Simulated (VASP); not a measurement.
# LiCd3 (P-6m2) in VASP: single point with PBEsol

Aim: the single point of LiCd3 with PBEsol.

All numbers are computed with VASP 6.6.1; they aren't measurements. Logs are shortened: lines on timing, memory, paths and dates and some standing lists are left out, and cuts for length are marked.

**1. The cell of the first run**

Symmetry: P-6m2, No. 187, hexagonal system. The conventional cell has a = 3.044 Å, b = 3.044 Å, c = 9.646 Å, α = 90.00°, β = 90.00°, γ = 120.00°. Li (site symmetry -6m2) has 6 Cd at 2.86 Å and 6 Li at 3.04 Å within 3.8 Å. Cd (site symmetry -6m2) has 12 Cd at 3.04 to 3.11 Å within 4.0 Å. Within 3.8 Å of Cd (site symmetry 3m) lie 3 Li at 2.86 Å and 9 Cd at 3.04 to 3.11 Å.

**2. Single point, PBEsol**

Contents of INCAR:

```
SYSTEM = LiCd3
PREC = Accurate ; ENCUT = 520
EDIFF = 1E-6 ; ISMEAR = 0
SIGMA = 0.05 ; LREAL = .False.
LASPH = .True. ; NELM = 100
ALGO = Normal ; ISIF = 2
LWAVE = .False. ; LCHARG = .True.
GGA = PS ; LELF = .True.
LVHAR = .True. ; NBANDS = 28
```

Contents of KPOINTS:

```
Automatic mesh
0
Gamma
  16 16 5
  0 0 0
```

Contents of POSCAR:

```
LiCd3
1.0
    3.0438958359      0.0000000000      0.0000000000
   -1.5219479180      2.6360911204      0.0000000000
    0.0000000000      0.0000000000      9.6456307787
Li Cd
1 3
Direct
    0.0000000000      0.0000000000      0.0000000000
    0.0000000000      0.0000000000      0.5000000000
    0.6666666667      0.3333333333      0.2339504094
    0.6666666667      0.3333333333      0.7660495906
```

Potentials or basis: VASP PAW PBE potentials, release 64 (Li_sv, Cd).

Run with:

```
> cat potpaw_PBE.64/Li_sv/POTCAR potpaw_PBE.64/Cd/POTCAR > POTCAR
> mpirun -np 1 vasp_std > vasp.out
```

OUTCAR:

```text
SYSTEM = LiCd3
   PREC = Accurate
   ENCUT = 520
   EDIFF = 1E-6
   ISMEAR = 0
   LREAL = .False.
   LASPH = .True.
   NELM = 100
   ISIF = 2
   GGA = PS

 ion  position               nearest neighbor table
   1  0.000  0.000  0.000-   3 2.86   4 2.86   3 2.86   4 2.86   3 2.86   4 2.86
   2  0.000  0.000  0.500-   3 3.11   4 3.11   3 3.11   4 3.11   3 3.11   4 3.11
   3  0.667  0.333  0.234-   1 2.86   1 2.86   1 2.86   2 3.11   2 3.11   2 3.11
   4  0.667  0.333  0.766-   1 2.86   1 2.86   1 2.86   2 3.11   2 3.11   2 3.11

  LATTYP: Found a hexagonal cell.
 ALAT       =     3.0438958359
 C/A-ratio  =     3.1688439088

  Lattice vectors:

 A1 = (   3.0438958359,   0.0000000000,   0.0000000000)
 A2 = (  -1.5219479180,   2.6360911204,   0.0000000000)
 A3 = (   0.0000000000,   0.0000000000,   9.6456307787)

Analysis of symmetry for initial positions (statically):
=====================================================================
 Subroutine PRICEL returns:
 Original cell was already a primitive cell.

 Routine SETGRP: Setting up the symmetry group for a
 hexagonal supercell.

 Subroutine GETGRP returns: Found 12 space group operations
 (whereof 12 operations were pure point group operations)
 out of a pool of 24 trial point group operations.

The static configuration has the point symmetry D_3h.

Analysis of symmetry for dynamics (positions and initial velocities):
=====================================================================
 Subroutine PRICEL returns:
 Original cell was already a primitive cell.

 Routine SETGRP: Setting up the symmetry group for a
 hexagonal supercell.

 Subroutine GETGRP returns: Found 12 space group operations
 (whereof 12 operations were pure point group operations)
 out of a pool of 24 trial point group operations.

The dynamic configuration has the point symmetry D_3h.

 Subroutine INISYM returns: Found 12 space group operations
 (whereof 12 operations are pure point group operations),
 and found     1 'primitive' translations

----------------------------------------------------------------------------------------

                                     Primitive cell

  volume of cell :      77.3964

  direct lattice vectors                    reciprocal lattice vectors
     3.043895836  0.000000000  0.000000000     0.328526354  0.189674779  0.000000000
    -1.521947918  2.636091120  0.000000000     0.000000000  0.379349557  0.000000000
     0.000000000  0.000000000  9.645630779     0.000000000  0.000000000  0.103673883

  length of vectors
     3.043895836  3.043895836  9.645630779     0.379349557  0.379349557  0.103673883

  position of ions in fractional coordinates (direct lattice)
     0.000000000  0.000000000  0.000000000
     0.000000000  0.000000000  0.500000000
     0.666666667  0.333333333  0.233950409
     0.666666667  0.333333333  0.766049591

  ion indices of the primitive-cell ions
   primitive index   ion index
                 1           1
                 2           2
                 3           3
                 4           4

----------------------------------------------------------------------------------------

 KPOINTS: Automatic mesh

Automatic generation of k-mesh.
 Grid dimensions read from file:
 generate k-points for:   16   16    5

 Generating k-lattice:

  Cartesian coordinates                     Fractional coordinates (reciprocal lattice)
     0.020532897  0.011854674  0.000000000     0.062500000  0.000000000  0.000000000
     0.000000000  0.023709347  0.000000000     0.000000000  0.062500000  0.000000000
     0.000000000  0.000000000  0.020734777     0.000000000  0.000000000  0.200000000

  Length of vectors
     0.023709347  0.023709347  0.020734777

  Shift w.r.t. Gamma in fractional coordinates (k-lattice)
     0.000000000  0.000000000  0.000000000

 Subroutine IBZKPT returns following result:
 ===========================================

 Found     90 irreducible k-points:

 Following reciprocal coordinates:
            Coordinates               Weight
  0.000000  0.000000  0.000000      1.000000
  0.062500  0.000000  0.000000      6.000000
  0.125000  0.000000  0.000000      6.000000
  0.187500 -0.000000  0.000000      6.000000
  0.250000  0.000000  0.000000      6.000000
  0.312500  0.000000  0.000000      6.000000
[... 16 lines left out ...]
  0.187500  0.187500  0.000000      6.000000
  0.250000  0.187500  0.000000     12.000000
 [... further k-points ...]
   k-points           NKPTS =     90   k-points in BZ     NKDIM =     90   number of bands    NBANDS=     28
   number of dos      NEDOS =    301   number of ions     NIONS =      4
   total plane-waves  NPLWV =  41472
   dimension x,y,z NGX =    24 NGY =   24 NGZ =   72
   dimension x,y,z NGXF=    48 NGYF=   48 NGZF=  144
   ions per type =               1   3
   NGX,Y,Z   is equivalent  to a cutoff of  13.11, 13.11, 12.41 a.u.
   NGXF,Y,Z  is equivalent  to a cutoff of  26.22, 26.22, 24.82 a.u.
 SYSTEM =  LiCd3
   PREC   = accura    normal or accurate (medium, high low for compatibility)
   ISTART =      0    job   : 0-new  1-cont  2-samecut
   ICHARG =      2    charge: 1-file 2-atom 10-const
   ISPIN  =      1    spin polarized calculation?
   LNONCOLLINEAR =      F non collinear calculations
   LSORBIT =      F    spin-orbit coupling
   LASPH  =      T    aspherical Exc in radial PAW
   ENCUT  =  520.0 eV  38.22 Ry    6.18 a.u.   5.66  5.66 17.93*2*pi/ulx,y,z
   NELM   =    100;   NELMIN=  2; NELMDL= -5     # of ELM steps
   EDIFF  = 0.1E-05   stopping-criterion for ELM
   LREAL  =      F    real-space projection
   EDIFFG = 0.1E-04   stopping-criterion for IOM
   NSW    =      0    number of steps for IOM
   IBRION =     -1    ionic relax: 0-MD 1-quasi-New 2-CG
   NFREE  =      0    steps in history (QN), initial steepest desc. (CG)
   ISIF   =      2    stress and relaxation
   ISYM   =      2    0-nonsym 1-usesym 2-fastsym
   POTIM  = 0.5000    time-step for ionic-motion
   TEBEG  =    0.0;   TEEND  =   0.0 temperature during run
   PSTRESS=    0.0 pullay stress
   NELECT =      39.0000    total number of electrons
   NUPDOWN=      -1.0000    fix difference up-down
   EMIN   =  10.00;   EMAX   =-10.00  energy-range for DOS
   EFERMI =   0.00;   METHOD = LEGACY
   ISMEAR =     0;   SIGMA  =   0.05  broadening in eV -4-tet -1-fermi 0-gaus
   EFERMI_NEDOS =   21; number of points for ismear=-14 and -15
   IALGO  =     38    algorithm
   IMIX   =      4    mixing-type and parameters
     AMIX     =   0.40;   BMIX     =  1.00
     AMIX_MAG =   1.60;   BMIX_MAG =  1.00
  volume/ion in A,a.u.               =      19.35       130.57
  Fermi-wavevector in a.u.,A,eV,Ry     =   1.302735  2.461812 23.090699  1.697119
  Thomas-Fermi vector in A             =   2.433783
   LORBIT       =      0    0 simple, 1 ext, 2 COOP (PROOUT), +10 PAW based schemes
   GGA     = PS    functional components
   LHFCALC =     F    Hartree Fock is set to
   AEXX    =    0.0000 exact exchange contribution
   IVDW    =     0    specifies the selected vdW correction
   LEPSILON=     F    determine dielectric tensor
   LRPA    =     F    only Hartree local field effects (RPA)
 non-spin polarized calculation
 Gauss-broadening in eV      SIGMA  =   0.05
  energy-cutoff  :      520.00
  volume of cell :       77.40
 maximum number of plane-waves:      2123
 NGX is ok and might be reduce to    24
   NGX = 11   NGY = 11   NGZ = 35

 number of electron      38.9999991 magnetization

 Free energy of the ion-electron system (eV)
  ---------------------------------------------------
  ext. energy  EPLUGINS =         0.00000000
  ---------------------------------------------------
  free energy    TOTEN  =        -6.04961847 eV

  energy without entropy =       -6.04842480  energy(sigma->0) =       -6.04902164

 E-fermi :   2.6788     XC(G=0): -10.7110

 val. band max:        2.6556866449   @ k =   0.3750   0.1250   0.4000
 cond. band min:       2.7104083453   @ k =   0.3750   0.2500   0.2000
 fundamental gap:      0.0547217004
 Fermi energy:         2.6788365770

 k-point     1 :       0.0000    0.0000    0.0000
  band No.  band energies     occupation
      1     -42.8975      2.00000
      2      -7.0772      2.00000
      3      -6.8352      2.00000
      4      -6.6967      2.00000
      5      -6.5208      2.00000
      6      -6.5208      2.00000
[... 20 lines left out ...]
     27      16.7763      0.00000
     28      16.7776      0.00000

 k-point     2 :       0.0625    0.0000    0.0000
  band No.  band energies     occupation
      1     -42.8969      2.00000
      2      -7.0427      2.00000
      3      -6.7984      2.00000
      4      -6.6668      2.00000
      5      -6.5304      2.00000
      6      -6.4896      2.00000
[... 20 lines left out ...]
     27      16.1125      0.00000
     28      16.3416      0.00000

 k-point     3 :       0.1250    0.0000    0.0000
  band No.  band energies     occupation
      1     -42.8953      2.00000
      2      -6.9617      2.00000
      3      -6.7175      2.00000
      4      -6.6307      2.00000
      5      -6.5449      2.00000
      6      -6.4766      2.00000
[... 20 lines left out ...]
     27      14.0579      0.00000
     28      15.5071      0.00000

 k-point     4 :       0.1875   -0.0000    0.0000
  band No.  band energies     occupation
      1     -42.8930      2.00000
      2      -6.9162      2.00000
      3      -6.6962      2.00000
      4      -6.6278      2.00000
      5      -6.5720      2.00000
      6      -6.5046      2.00000
[... 578 lines left out ...]
     27       9.0335      0.00000
     28       9.5646      0.00000

 k-point    23 :       0.1875    0.1875    0.0000
  band No.  band energies     occupation
      1     -42.8869      2.00000
      2      -6.8185      2.00000
      3      -6.7744      2.00000
      4      -6.7421      2.00000
      5      -6.5205      2.00000
      6      -6.5023      2.00000
[... 20 lines left out ...]
     27       9.9866      0.00000
     28      12.3643      0.00000

 k-point    24 :       0.2500    0.1875    0.0000
  band No.  band energies     occupation
      1     -42.8848      2.00000
      2      -6.8505      2.00000
      3      -6.8424      2.00000
      4      -6.7592      2.00000
      5      -6.5919      2.00000
      6      -6.5329      2.00000
[... 20 lines left out ...]
     27       9.3307      0.00000
     28      12.1158      0.00000

 [... further k-points ...]

------------------------ aborting loop because EDIFF is reached ----------------------------------------

  FORCE on cell =-STRESS in cart. coord.  units (eV):
  Direction    XX          YY          ZZ          XY          YZ          ZX
  --------------------------------------------------------------------------------------
  -------------------------------------------------------------------------------------
  Total        0.1310979      0.1310979      0.1117499     -0.0000000      0.0000000     -0.0000000
  in kB        2.7138481      2.7138481      2.3133269     -0.0000000      0.0000000     -0.0000000
  external PRESSURE =       2.5803410 kB  Pullay stress =       0.0000000 kB

 VOLUME and BASIS-vectors are now :
 -----------------------------------------------------------------------------
  energy-cutoff  :      520.00
  volume of cell :       77.40
      direct lattice vectors                 reciprocal lattice vectors
     3.043895836  0.000000000  0.000000000     0.328526354  0.189674779  0.000000000
    -1.521947918  2.636091120  0.000000000     0.000000000  0.379349557  0.000000000
     0.000000000  0.000000000  9.645630779     0.000000000  0.000000000  0.103673883

 POSITION                                       TOTAL-FORCE (eV/Angst)
 -----------------------------------------------------------------------------------
      0.00000      0.00000      0.00000         0.000000      0.000000      0.000000
      0.00000      0.00000      4.82282        -0.000000      0.000000      0.000000
      1.52195      0.87870      2.25660         0.000000     -0.000000     -0.013721
      1.52195      0.87870      7.38903         0.000000     -0.000000      0.013721
 -----------------------------------------------------------------------------------
    total drift:                               -0.000000      0.000000      0.000000

  FREE ENERGIE OF THE ION-ELECTRON SYSTEM (eV)
  ---------------------------------------------------
  free  energy   TOTEN  =        -6.0496184723 eV

  energy  without entropy=       -6.0484248004  energy(sigma->0) =       -6.04902164
```

It took 64 s on 1 thread of Intel Xeon 6975P-C (Granite Rapids), shared host; peak memory 0.29 GiB.

Results:

```yaml
Free_energy: -6.0496 eV
Largest_force: 0.014 eV/Å
Band_gap_on_the_k_mesh: zero (an odd number of electrons rules out a gap without spin polarisation)
```

Forces on the atoms (eV/Å):
```
Li   0.000  0.000  0.000
Cd   0.000  0.000  0.000
Cd   0.000  0.000 -0.014
Cd   0.000  0.000  0.014
```

Caveat: the cutoff is under 1.25 times the usual one of these potentials, so pressure, stress and relaxed cells hold a basis-set (Pulay) error; the PAW data sets were made with another functional, which shifts forces and pressure a little.

The gap in the log of VASP goes by the Fermi energy; the results here count the filled bands.